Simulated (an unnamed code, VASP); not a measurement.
**Tm: VASP beside the unnamed code**

One calculation is typed for both programs; each brings its own data sets and cutoff. How far apart do they land?

Calculated with the unnamed code; plane waves, with VASP 6.6.1 beside it; single point at PBE.

In doubt: warnings of the run leave room for a lower electronic state, so energies may not be the lowest and differences between runs may mislead; a part-filled 4f shell, where there is one, can sit in one of many states, so energies may not be the lowest and differences between runs may mislead; derivatives with an open 4f shell can jump between states, which bears on forces and vibrations.

## 1. The structure

The structure is hexagonal, space group P6_3/mmc (No. 194). The conventional cell has a = 3.538 Å, b = 3.538 Å, c = 5.555 Å, α = 90.00°, β = 90.00°, γ = 120.00°. Nearest to Tm lie 12 Tm at 3.45 to 3.54 Å.

As a file:

```cif
data_structure
_symmetry_space_group_name_H-M 'P6_3/mmc'
_symmetry_Int_Tables_number 194
_cell_length_a 3.5375
_cell_length_b 3.5375
_cell_length_c 5.5546
_cell_angle_alpha 90.000
_cell_angle_beta 90.000
_cell_angle_gamma 120.000
_cell_volume 60.20
loop_
_atom_site_label
_atom_site_type_symbol
_atom_site_symmetry_multiplicity
_atom_site_Wyckoff_symbol
_atom_site_fract_x
_atom_site_fract_y
_atom_site_fract_z
_atom_site_occupancy
Tm1 Tm 2 c 0.66667 0.33333 0.75000 1
```

## 2. The unnamed code: single point, PBE

The unnamed code runs on its default PAW (the set named soft_2) files.

With cell and atoms fixed, the geometry can't cause a difference; cores, projectors, grids and the points listed under the comparison can.

Contents of input.yaml:

```yaml
crystal:
  lattice:
    - [3.5375, 0.0, 0.0]
    - [-1.76875, 3.0635648659, 0.0]
    - [0.0, 0.0, 11.1092]
  atoms:
    - { symbol: Tm, position: [0.6666666667, 0.3333333333, 0.375], spin: 2.0 }
    - { symbol: Tm, position: [0.6666666667, 0.3333333333, 0.875], spin: 2.0 }
    - { symbol: Tm, position: [0.3333333333, 0.6666666667, 0.125], spin: -2.0 }
    - { symbol: Tm, position: [0.3333333333, 0.6666666667, 0.625], spin: -2.0 }
hamiltonian:
  xc: pbe
  pseudopotentials: { kind: paw }
magnetization:
  spin_polarized: true
kpoints:
  mp_grid: { grid: [6, 6, 2] }
scf:
  occupations: { method: gaussian, width: 0.05 }
  n_extra_bands: 11
output:
  forces: true
  stress: true
  eigenvalues: true
```

Started as:

```sh
$ dft run input.yaml --threads 2 --pin off --max-ram 4608MiB --backend cpu --events-out ev --progress --plain --runs-dir out
```

Numbers of over 12 decimals in the logs are rounded to 6 here.

Output:

```text
scf.n_extra_bands = 11 over 46 filled bands (N_el = 92.0): the run solves 57 bands
Engine: dft, aarch64-unknown-linux-gnu
Pseudopotentials: kind: paw
Pseudopotential: Tm, paw, valence charge 23, recommended cutoff 420 eV (normal), Tm.paw
Functional definition: PBE
  parameter kappa = 0.804
  parameter beta = 0.066725
  exchange = pbe_x(kappa = kappa, mu = beta*pi^2/3)
  correlation = pbe_c(beta = beta)
Crystal: 4 atoms, lattice volume = 120.394 Å³
Basis set: ecut = 420 eV, 2335 PW (Γ), exchange–correlation on 48×48×150 points (8 copies of the dense FFT grid, shifted against one another)
Bands: 57, of which v1, the nominal top of the filled ones, is band 46 counted from 1 (45 counted from 0)
Symmetry: 24 space group operations
Space group: P-6m2 (ITA 187), of the structure as read, at distance tolerance 4.9e-5 Å
Magnetic group: BNS 194.267 (UNI 1497), of the structure as read, at distance tolerance 4.9e-5 Å
k-points: 14 of 72 (time reversal used)
Non-local potential: Tm, projectors of the file, l = 0: 3, l = 1: 2, l = 2: 2, l = 3: 3
PAW form: soft (Blöchl's): semilocal exchange-correlation on the pseudo side does not see the compensation charge
PAW one-centre angular grid: Tm, 590 points (default); XC on 64 Gauss nodes
Initial density: superposition of atomic densities (chi_scale 0.1, normalization cell)
Starting moments: Σ|m| = 8 μB on 4 of 4 sites
Starting magnetic order: antiferromagnet; an inversion exchanges its spin sublattices: spin-degenerate at every k-point
Initial wavefunctions: pseudopotential atomic-orbital guess
Functional: x = pbe(κ = 0.804, μ = 0.219515), c = pbe(β = 0.066725)
iter 1 solved again at ethr=7.04e-4 eV; its pass at ethr=3.10e-3 eV (dr2=6.48e-1 eV) is discarded
SCF iter   1: F=—  HF=-51645.441492 eV  |F-HF|=—  |Δ(HF+E_count)|=         —  Δρ=1.88e-2 (↑1.88e-2 ↓1.88e-2)  dr2=6.45e-1  dr2_m=1.87e-1  M=0.000 μB ∫|m|=5.895 μB  β_m=0.30  ethr=7.04e-4  ⟨swp⟩=2.0  Hψ=9465  notcnv=0
Mixer restart at iter 1: flushing history
preconditioner: auto → Kerker (q_TF=auto, 2.609 Å⁻¹)  [metal: Δε(μ)=0.001 eV  Ē_g=8.532 eV  σ=0.050 eV  W_gap=0.02  n_scr=38 (ndim 8)  ℏωp=31.0 eV  f_vac=0.000  D(μ)=103.07/eV (n_scr^D=3854)]
spin=Collinear: Kerker preconditioning applied to the charge; magnetization (m = ρ↑ − ρ↓) channel mixes plain (no charge-response kernel on spin).
SCF iter   2: F=—  HF=-51645.414676 eV  |F-HF|=—  |Δ(HF+E_count)|=         —  Δρ=1.13e-2 (↑1.13e-2 ↓1.13e-2)  dr2=1.42e-1  dr2_m=1.05e-1  M=0.000 μB ∫|m|=5.819 μB  β_m=0.30  ethr=7.01e-4  ⟨swp⟩=3.1  Hψ=3009  notcnv=0
Mixer restart at iter 2: flushing history
SCF iter   3: F=—  HF=-51646.268735 eV  |F-HF|=—  |Δ(HF+E_count)|=         —  Δρ=1.04e-2 (↑1.04e-2 ↓1.04e-2)  dr2=1.31e-1  dr2_m=6.15e-2  M=-0.000 μB ∫|m|=5.851 μB  β_m=1.00  ethr=1.55e-4  ⟨swp⟩=3.2  Hψ=3013  notcnv=0  defer=48
SCF iter   4: F=—  HF=-51645.792246 eV  |F-HF|=—  |Δ(HF+E_count)|=   4.76e-1  Δρ=2.51e-3 (↑2.49e-3 ↓2.51e-3)  dr2=1.36e-2  dr2_m=2.13e-3  M=-0.000 μB ∫|m|=5.684 μB  β_m=0.30  ethr=5.43e-5  ⟨swp⟩=4.0  Hψ=4232  notcnv=0  defer=98
SCF iter   5: F=—  HF=-51645.801427 eV  |F-HF|=—  |Δ(HF+E_count)|=   9.18e-3  Δρ=2.20e-3 (↑2.20e-3 ↓2.20e-3)  dr2=8.93e-3  dr2_m=2.14e-3  M=0.000 μB ∫|m|=5.657 μB  β_m=0.65  ethr=1.47e-5  ⟨swp⟩=2.0  Hψ=2900  notcnv=0  defer=98
SCF iter   6: F=—  HF=-51645.820365 eV  |F-HF|=—  |Δ(HF+E_count)|=   1.89e-2  Δρ=3.02e-3 (↑3.02e-3 ↓2.96e-3)  dr2=1.58e-2  dr2_m=3.35e-3  M=0.002 μB ∫|m|=5.573 μB  β_m=0.82  ethr=9.71e-6  ⟨swp⟩=2.0  Hψ=2969  notcnv=0  defer=98
SCF iter   7: F=—  HF=-51645.838786 eV  |F-HF|=—  |Δ(HF+E_count)|=   1.84e-2  Δρ=2.47e-3 (↑2.40e-3 ↓2.47e-3)  dr2=1.02e-2  dr2_m=3.35e-3  M=0.001 μB ∫|m|=5.510 μB  β_m=0.40  ethr=9.71e-6  ⟨swp⟩=2.2  Hψ=3174  notcnv=0  defer=98
[...]
SCF 1 converged in 30 iterations: F = -51645.855294 eV  dr2 = 1.19e-8
  greatest PAW one-centre occupation: 0.997 electrons in one spin orbital (limit 2), on the Tm atom at site 1 (counted from 0), in its partial waves of l = 0
Symmetry: 12 space group operations
Initial density: read from a saved state, or passed on in memory by an earlier SCF of this step, an earlier step, the calling program or the single point that the run made first
Starting moments: Σ|m| = 8 μB on 4 of 4 sites; this step starts from the density that it was given
Initial wavefunctions: those read from a saved state, or passed on in memory by an earlier step or the calling program
[...]
preconditioner: auto → Kerker (q_TF=auto, 2.609 Å⁻¹)  [metal: Δε(μ)=0.007 eV  Ē_g=8.725 eV  σ=0.050 eV  W_gap=0.08  n_scr=38 (ndim 8)  ℏωp=31.0 eV  f_vac=0.000  D(μ)=52.94/eV (n_scr^D=1398)]
spin=Collinear: Kerker preconditioning applied to the charge; magnetization (m = ρ↑ − ρ↓) channel mixes plain (no charge-response kernel on spin).
[...]
SCF 2 converged in 10 iterations: F = -51645.863272 eV  dr2 = 2.08e-9
  greatest PAW one-centre occupation: 0.997 electrons in one spin orbital (limit 2), on the Tm atom at site 3 (counted from 0), in its partial waves of l = 0
[...]
SCF iter   4: F=—  HF=-51645.953565 eV  |F-HF|=—  |Δ(HF+E_count)|=   3.17e-5  Δρ=2.25e-4 (↑1.88e-4 ↓2.25e-4)  dr2=1.49e-4  dr2_m=2.27e-5  M=0.002 μB ∫|m|=5.391 μB  ethr=1.09e-6  ⟨swp⟩=1.0  Hψ=9440  notcnv=0
SCF iter   5: F=—  HF=-51645.953564 eV  |F-HF|=—  |Δ(HF+E_count)|=   1.03e-6  Δρ=4.98e-5 (↑3.44e-5 ↓4.98e-5)  dr2=6.21e-6  dr2_m=9.85e-7  M=0.000 μB ∫|m|=5.391 μB  ethr=2.56e-7  ⟨swp⟩=1.0  Hψ=9440  notcnv=0
SCF iter   6: F=—  HF=-51645.953564 eV  |F-HF|=—  |Δ(HF+E_count)|=   3.45e-8  Δρ=2.50e-5 (↑1.35e-5 ↓2.50e-5)  dr2=1.28e-6  dr2_m=2.16e-7  M=0.000 μB ∫|m|=5.391 μB  ethr=1.07e-8  ⟨swp⟩=1.0  Hψ=9440  notcnv=0
SCF iter   7: F=—  HF=-51645.953564 eV  |F-HF|=—  |Δ(HF+E_count)|=   7.02e-9  Δρ=7.73e-6 (↑6.32e-6 ↓7.73e-6)  dr2=1.45e-7  dr2_m=2.68e-8  M=0.000 μB ∫|m|=5.391 μB  ethr=2.27e-9  ⟨swp⟩=1.0  Hψ=9440  notcnv=0
SCF iter   8: F=-51645.953564 eV  HF=-51645.953564 eV  |F-HF|=3.20e-8  |Δ(HF+E_count)|=  5.89e-10  Δρ=3.81e-6 (↑6.33e-7 ↓3.81e-6)  dr2=3.16e-8  dr2_m=3.98e-9  M=0.000 μB ∫|m|=5.391 μB  ethr=1.09e-10  ⟨swp⟩=1.0  Hψ=9440  notcnv=0
an SCF along what the orbitals of the run's state read of its open shells (or to have them read: on a GPU, or by another smearing), with 23 of the crystal's symmetry operations given up (40 k-points in place of 14), reached no lower state that the run goes on to. This is no proof of a minimum
iter 1 solved again at ethr=1.09e-10 eV; its pass at ethr=1.09e-6 eV (dr2=3.22e-6 eV) is discarded
SCF iter   1: F=—  HF=-51645.855294 eV  |F-HF|=—  |Δ(HF+E_count)|=         —  Δρ=3.27e-6 (↑1.16e-6 ↓3.27e-6)  dr2=1.20e-8  dr2_m=3.28e-9  M=0.000 μB ∫|m|=5.434 μB  ethr=1.09e-10  ⟨swp⟩=4.1  Hψ=20947  notcnv=0
eigensolver tolerance schedule: the retry pair's looser diagonalisation over-reported the residual by 266.54 of it (diagonalisation noise at 6.16 of the residual, at the tolerance the schedule requests for it); recorded, not acted on — ethr = c·dr2/N_el stays at c = 1.0e-1
spin=Collinear: Kerker preconditioning applied to the charge; magnetization (m = ρ↑ − ρ↓) channel mixes plain (no charge-response kernel on spin).
SCF iter   2: F=—  HF=-51645.868464 eV  |F-HF|=—  |Δ(HF+E_count)|=   1.32e-2  Δρ=1.01e-2 (↑1.01e-2 ↓4.69e-3)  dr2=1.32e-1  dr2_m=3.40e-2  M=0.195 μB ∫|m|=5.343 μB  ethr=1.09e-6  ⟨swp⟩=2.9  Hψ=9257  notcnv=0
SCF iter   3: F=—  HF=-51645.870669 eV  |F-HF|=—  |Δ(HF+E_count)|=   2.21e-3  Δρ=5.87e-4 (↑5.87e-4 ↓1.14e-4)  dr2=2.18e-4  dr2_m=1.24e-4  M=0.006 μB ∫|m|=5.402 μB  ethr=1.09e-6  ⟨swp⟩=2.2  Hψ=5682  notcnv=0
SCF iter   4: F=—  HF=-51645.870677 eV  |F-HF|=—  |Δ(HF+E_count)|=   7.76e-6  Δρ=6.42e-5 (↑2.55e-5 ↓6.42e-5)  dr2=5.04e-6  dr2_m=1.25e-6  M=-0.001 μB ∫|m|=5.407 μB  ethr=6.42e-7  ⟨swp⟩=1.0  Hψ=3304  notcnv=0
an SCF from an earlier converged SCF that another search, or another magnetic order, replaced, along what its orbitals showed of its open shells (or to have them read), with 12 of the crystal's symmetry operations given up, reached no lower state that the run goes on to. This is no proof of a minimum
WARN: an SCF from ferromagnetic starting moments (-2.00, -2.00, -2.00, -2.00 Bohr magnetons, atom by atom) was not made, by what the run has read of turns of its moments that order reads lower: the deck asks for what bars it, or types moments that do (magnetization.spin_polarized, in the input reference, names some of the keys), or the run goes by scf.lower_state_search: light, the default, which as a rule tries one only behind a close that has lost an order of both signs, or on which an open d or half-filled 4f shell of a PAW file has lost a moment that was set nearer to Hund's than to what is left; [rest of the remark cut]
SCF converged after 3 iterations
Stability not told: the SCF's own minimisation came to no verdict on its close; the lowest value that the minimisation read is 2.8e-2 (residual 7.2e-3): no lower mode is shown, and none is ruled out
Magnetization: 0.0000 μB (46.0000 up, 46.0000 down)
Absolute magnetization: 5.3687 μB (∫|ρ↑−ρ↓|, with the PAW one-centre terms)
Spin contamination: 2.4980 ħ² per cell (⟨S²⟩ above its minimum at these occupations)
Per-site moments (μB) at R_I (Å): [(1.328828, 1.422060), (1.311602, 1.422060), (-1.328825, 1.422060), (-1.311604, 1.422060)]
Free energy (F): -51645.953564 eV
Harris-Foulkes:  -51645.953564 eV  (|F-HF|=5.24e-10)
Internal energy: -51645.926953 eV  (E = F + TS)
E sigma→0 (E₀):  -51645.940259 eV
Entropy (-TS):   -0.026611 eV (-6.653 meV/atom)
Fermi energy:    12.518333 eV
--- Per-component energies (eV) ---
  E_band       = 130.260594
  E_kinetic    = 1423.925429
  E_local      = -24049.158685  (includes V_loc(G=0)·N_el)
  E_nonlocal   = 5948.649952
  E_hartree    = 10088.878134
  E_xc         = -669.908196
  E_vxc        = -788.712784  (∫ρ·V_xc dr)
  E_paw        = -30246.210246  (= ΣΔE_a)
  E_vpaw       = -2582.199468  (= ΣTr[D̂ρ^β])
  E_aug_tail   = 0.000000  (compensation charges beyond the density's cutoff)
  E_ewald      = -14142.103342
  E_smearing   = -0.026611  (= −TS)
  E_closure    = -0.000000  (closes the sum)
  Σ components = -51645.953564   (vs F -51645.953564, Δ=0.00e0)
--- Forces (eV/Å), atoms counted from 1 ---
  atom   1  Tm     0.00000000    -0.00878763    -0.00144392
  atom   2  Tm     0.00000000    -0.00668398     0.00125868
  atom   3  Tm     0.00000000     0.00878801     0.00144043
  atom   4  Tm     0.00000000     0.00668361    -0.00125546
  max |Σ_I F_I| component: 2.71e-7 eV/Å
--- Stress (GPa, compression-positive) ---
        2.903790       0.000000       0.000000
        0.000000       2.484505      -0.001513
        0.000000      -0.001513       5.221886
  P = ⅓ Tr σ = 3.5367 GPa (35.367 kbar)
--- Band table (eV; the first three rows and the last of 52) ---
  k-point 0 ↑: bands = [... 42 lower, 12.3876, 12.4060, 12.4173, 12.4187, 12.6465, 12.6610, 13.8682, 14.3494, ... 7 higher]
  k-point 1 ↑: bands = [... 42 lower, 12.3750, 12.4093, 12.4148, 12.4214, 12.6497, 12.6580, 13.8279, 13.8316, ... 7 higher]
  k-point 2 ↑: bands = [... 42 lower, 12.3874, 12.3880, 12.3914, 12.4116, 12.6285, 12.6419, 13.3993, 13.9587, ... 7 higher]
  k-point 25 ↓: bands = [... 42 lower, 12.3827, 12.3851, 12.4782, 12.4922, 12.6699, 12.6955, 12.8013, 12.8122, ... 7 higher]
```

It took 28 min on 2 threads of Arm Neoverse N1, shared host; peak memory 1.6 GiB.

The run ends at a pressure of 3.54 GPa, with forces up to 0.0089 eV/Å.

(Part 1 of 2 ends here.)

[Lines on the potential files, build, host, timing and source positions are cut from VASP's logs without a mark.]

[Logs are printed without paths, hosts, clocks, repeated set-up lines and the standing remarks that a program may print on its own settings, such as how far it seeks lower states.]

[Hosts, paths, dates, database ids (printed as entryN), source tags and the programs' standing remarks are cut or masked in the printed files.]
